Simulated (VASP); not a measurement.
# NiS (P6_3mc) in VASP: single point with PBEsol

Aim: the single point of NiS with PBEsol.

Program: VASP 6.6.1. These are calculated values, not measurements. Logs are shortened: lines on timing, memory, paths and dates and some standing lists are left out, and cuts for length are marked.

### Step 1. The cell of the first run

The typed cell holds 4 atoms: a = 3.472 Å, b = 3.472 Å, c = 5.173 Å, α = 90.00°, β = 90.00°, γ = 120.00°.

### Step 2. Single point, PBEsol, collinear spin, ferromagnetic start (13.50 Å³/atom)

File INCAR:

```
ALGO = Normal
EDIFF = 1E-6
ENCUT = 600
GGA = PS
GGA_COMPAT = F
ISIF = 2
ISMEAR = 0
ISPIN = 2
LASPH = T
LCHARG = F
LMAXMIX = 4
LORBIT = 11
LREAL = F
LWAVE = F
MAGMOM = 0.667 0.667 0 0
NBANDS = 28
NELM = 200
NUPDOWN = 1.3333
PREC = Accurate
SIGMA = 0.15
```

File KPOINTS:

```
k-points
0
Gamma
  15 15 10
```

File POSCAR:

```
NiS
1.0
    3.4723753482      0.0000000000      0.0000000000
   -1.7361876741      3.0071652630      0.0000000000
    0.0000000000      0.0000000000      5.1725690709
Ni S
2 2
Direct
    0.0000000000      0.0000000000      0.0124034915
    0.0000000000      0.0000000000      0.5124034915
    0.3333333333      0.6666666667      0.2625965085
    0.6666666667      0.3333333333      0.7625965085
```

Potentials or basis: VASP PAW PBE potentials, release 64 (Ni, S).

Started as:

```
$ cat potpaw_PBE.64/Ni/POTCAR potpaw_PBE.64/S/POTCAR > POTCAR
$ mpirun -np 1 vasp_std > vasp.out
```

OUTCAR:

```text
EDIFF = 1E-6
   ENCUT = 600
   GGA = PS
   ISIF = 2
   ISMEAR = 0
   ISPIN = 2
   LASPH = T
   LORBIT = 11
   LREAL = F
   NELM = 200
   NUPDOWN = 1.3333
   PREC = Accurate

 ion  position               nearest neighbor table
   1  0.000  0.000  0.012-   4 2.39   4 2.39   4 2.39   3 2.39   3 2.39   3 2.39   2 2.59   2 2.59

   2  0.000  0.000  0.512-   3 2.39   3 2.39   3 2.39   4 2.39   4 2.39   4 2.39   1 2.59   1 2.59

   3  0.333  0.667  0.263-   2 2.39   2 2.39   2 2.39   1 2.39   1 2.39   1 2.39
   4  0.667  0.333  0.763-   1 2.39   1 2.39   1 2.39   2 2.39   2 2.39   2 2.39

  LATTYP: Found a hexagonal cell.
 ALAT       =     3.4723753482
 C/A-ratio  =     1.4896341991

  Lattice vectors:

 A1 = (   3.4723753482,   0.0000000000,   0.0000000000)
 A2 = (  -1.7361876741,   3.0071652630,   0.0000000000)
 A3 = (   0.0000000000,   0.0000000000,   5.1725690709)

Analysis of symmetry for initial positions (statically):
=====================================================================
 Subroutine PRICEL returns:
 Original cell was already a primitive cell.

 Routine SETGRP: Setting up the symmetry group for a
 hexagonal supercell.

 Subroutine GETGRP returns: Found 12 space group operations
 (whereof  6 operations were pure point group operations)
 out of a pool of 24 trial point group operations.

The static configuration has the point symmetry C_3v.
 The point group associated with its full space group is C_6v.

Analysis of symmetry for dynamics (positions and initial velocities):
=====================================================================
 Subroutine PRICEL returns:
 Original cell was already a primitive cell.

 Routine SETGRP: Setting up the symmetry group for a
 hexagonal supercell.

 Subroutine GETGRP returns: Found 12 space group operations
 (whereof  6 operations were pure point group operations)
 out of a pool of 24 trial point group operations.

The dynamic configuration has the point symmetry C_3v.
 The point group associated with its full space group is C_6v.

Analysis of structural, dynamic, and magnetic symmetry:
=====================================================================
 Subroutine PRICEL returns:
 Original cell was already a primitive cell.

 Routine SETGRP: Setting up the symmetry group for a
 hexagonal supercell.

 Subroutine GETGRP returns: Found 12 space group operations
 (whereof  6 operations were pure point group operations)
 out of a pool of 24 trial point group operations.
[... 132 lines left out ...]
   LHFCALC =     F    Hartree Fock is set to
   AEXX    =    0.0000 exact exchange contribution
   IVDW    =     0    specifies the selected vdW correction
   LEPSILON=     F    determine dielectric tensor
   LRPA    =     F    only Hartree local field effects (RPA)
 spin polarized calculation
 Gauss-broadening in eV      SIGMA  =   0.15
  energy-cutoff  :      600.00
  volume of cell :       54.01
 maximum number of plane-waves:      1824
 NGX is ok and might be reduce to    28
   NGX = 13   NGY = 13   NGZ = 21

 number of electron      32.0000016 magnetization       1.3333001

 Free energy of the ion-electron system (eV)
  ---------------------------------------------------
  ext. energy  EPLUGINS =         0.00000000
  ---------------------------------------------------
  free energy    TOTEN  =       -22.34301583 eV

  energy without entropy =      -22.30454108  energy(sigma->0) =      -22.32377846

 E-fermi :   8.2526     XC(G=0): -11.9464

 val. band max:        8.6610264415   @ k =   0.4000   0.1333   0.0000
 cond. band min:       8.2587561460   @ k =   0.0667   0.0667   0.1000
 fundamental gap:     -0.4022702955
 Fermi energy:         8.6640127581

 spin component 1

 k-point     1 :       0.0000    0.0000    0.0000
  band No.  band energies     occupation
      1      -7.3184      1.00000
      2      -4.8250      1.00000
      3       0.7813      1.00000
      4       3.3892      1.00000
      5       3.3892      1.00000
      6       5.0405      1.00000
[... 733 lines left out ...]
     27      22.1812      0.00000
     28      22.8462      0.00000

 [... further k-points ...]

 spin component 2

 k-point     1 :       0.0000    0.0000    0.0000
  band No.  band energies     occupation
      1      -7.1572      1.00000
      2      -4.6395      1.00000
      3       0.9242      1.00000
      4       3.7470      1.00000
      5       3.7470      1.00000
      6       5.3570      1.00000
[... 733 lines left out ...]
     27      22.3326      0.00000
     28      22.9894      0.00000

 [... further k-points ...]

------------------------ aborting loop because EDIFF is reached ----------------------------------------

  FORCE on cell =-STRESS in cart. coord.  units (eV):
  Direction    XX          YY          ZZ          XY          YZ          ZX
  --------------------------------------------------------------------------------------
  -------------------------------------------------------------------------------------
  Total       -2.2928764     -2.2928764     -2.2730246      0.0000000      0.0000000      0.0000000
  in kB      -68.0144164    -68.0144164    -67.4255436      0.0000000      0.0000000      0.0000000
  external PRESSURE =     -67.8181254 kB  Pullay stress =       0.0000000 kB

 VOLUME and BASIS-vectors are now :
 -----------------------------------------------------------------------------
  energy-cutoff  :      600.00
  volume of cell :       54.01
      direct lattice vectors                 reciprocal lattice vectors
     3.472375348  0.000000000  0.000000000     0.287987300  0.166269545  0.000000000
    -1.736187674  3.007165263  0.000000000     0.000000000  0.332539090  0.000000000
     0.000000000  0.000000000  5.172569071     0.000000000  0.000000000  0.193327530

 POSITION                                       TOTAL-FORCE (eV/Angst)
 -----------------------------------------------------------------------------------
      0.00000      0.00000      0.06416        -0.000000      0.000000      0.002255
      0.00000      0.00000      2.65044         0.000000     -0.000000      0.002255
     -0.00000      2.00478      1.35830        -0.000000      0.000000     -0.002255
      1.73619      1.00239      3.94458        -0.000000     -0.000000     -0.002255
 -----------------------------------------------------------------------------------
    total drift:                               -0.000000     -0.000000      0.000042

  FREE ENERGIE OF THE ION-ELECTRON SYSTEM (eV)
  ---------------------------------------------------
  free  energy   TOTEN  =       -22.3430158310 eV

  energy  without entropy=      -22.3045410843  energy(sigma->0) =      -22.32377846

 total charge

# of ion       s       p       d       tot
------------------------------------------
    1        0.394   0.466   8.401   9.261
    2        0.394   0.466   8.401   9.261
    3        1.344   2.266   0.000   3.610
    4        1.344   2.266   0.000   3.610
--------------------------------------------------
tot          3.478   5.463  16.802  25.743

 magnetization (x)

# of ion       s       p       d       tot
------------------------------------------
    1        0.004   0.014   0.462   0.481
    2        0.004   0.014   0.462   0.481
    3        0.022   0.106   0.000   0.128
    4        0.022   0.106   0.000   0.128
--------------------------------------------------
tot          0.052   0.241   0.925   1.218
```

OSZICAR:

```text
N       E                     dE             d eps       ncg     rms          rms(c)
DAV:   1     0.235929846645E+03    0.23593E+03   -0.14809E+04 18264   0.144E+03
DAV:   2    -0.133174145690E+01   -0.23726E+03   -0.21833E+03 18364   0.316E+02
DAV:   3    -0.239864277050E+02   -0.22655E+02   -0.21348E+02 21052   0.103E+02
DAV:   4    -0.247287980553E+02   -0.74237E+00   -0.73616E+00 21492   0.177E+01
DAV:   5    -0.247486648122E+02   -0.19867E-01   -0.19859E-01 23336   0.307E+00    0.208E+01
DAV:   6    -0.268696607030E+02   -0.21210E+01   -0.21747E+01 21716   0.879E+01    0.241E+01
DAV:   7    -0.223257226279E+02    0.45439E+01   -0.99401E+00 22276   0.680E+01    0.679E+00
DAV:   8    -0.223652724568E+02   -0.39550E-01   -0.64889E-01 22056   0.515E+00    0.278E+00
DAV:   9    -0.223442863869E+02    0.20986E-01   -0.28128E-02 24616   0.284E+00    0.753E-01
DAV:  10    -0.223430722478E+02    0.12141E-02   -0.57317E-03 28236   0.695E-01    0.261E-01
DAV:  11    -0.223430034848E+02    0.68763E-04   -0.82686E-04 21240   0.200E-01    0.150E-01
DAV:  12    -0.223430133803E+02   -0.98955E-05   -0.37982E-05 23644   0.555E-02    0.600E-02
DAV:  13    -0.223430181620E+02   -0.47818E-05   -0.20535E-05 24304   0.838E-02    0.257E-02
DAV:  14    -0.223430159213E+02    0.22407E-05   -0.28226E-06 18832   0.289E-02    0.861E-03
DAV:  15    -0.223430158310E+02    0.90298E-07   -0.13565E-06 13588   0.954E-03
   1 F= -.22343016E+02 E0= -.22323778E+02  d E =-.384747E-01  mag=     1.3333
```

It took 11 min on 1 thread of Intel Xeon 8259CL, shared host; peak memory 0.51 GiB.

What came out:

* Free energy: -22.3430 eV
* Pressure: -6.8 GPa
* Net moment: 1.33 μB per cell
* Site moments: Ni +0.48; S +0.13 μB
* Valence electrons inside the program's atomic spheres: Ni 9.26; S 3.61

Forces on the atoms (eV/Å):
```
Ni   0.000  0.000  0.002
Ni   0.000  0.000  0.002
S    0.000  0.000 -0.002
S    0.000  0.000 -0.002
```

Caveat: the cell stands under tension; the PAW data sets were made with another functional, which shifts forces and pressure a little; the total moment is fixed, so each spin has its own Fermi level and the state may be an excited one.
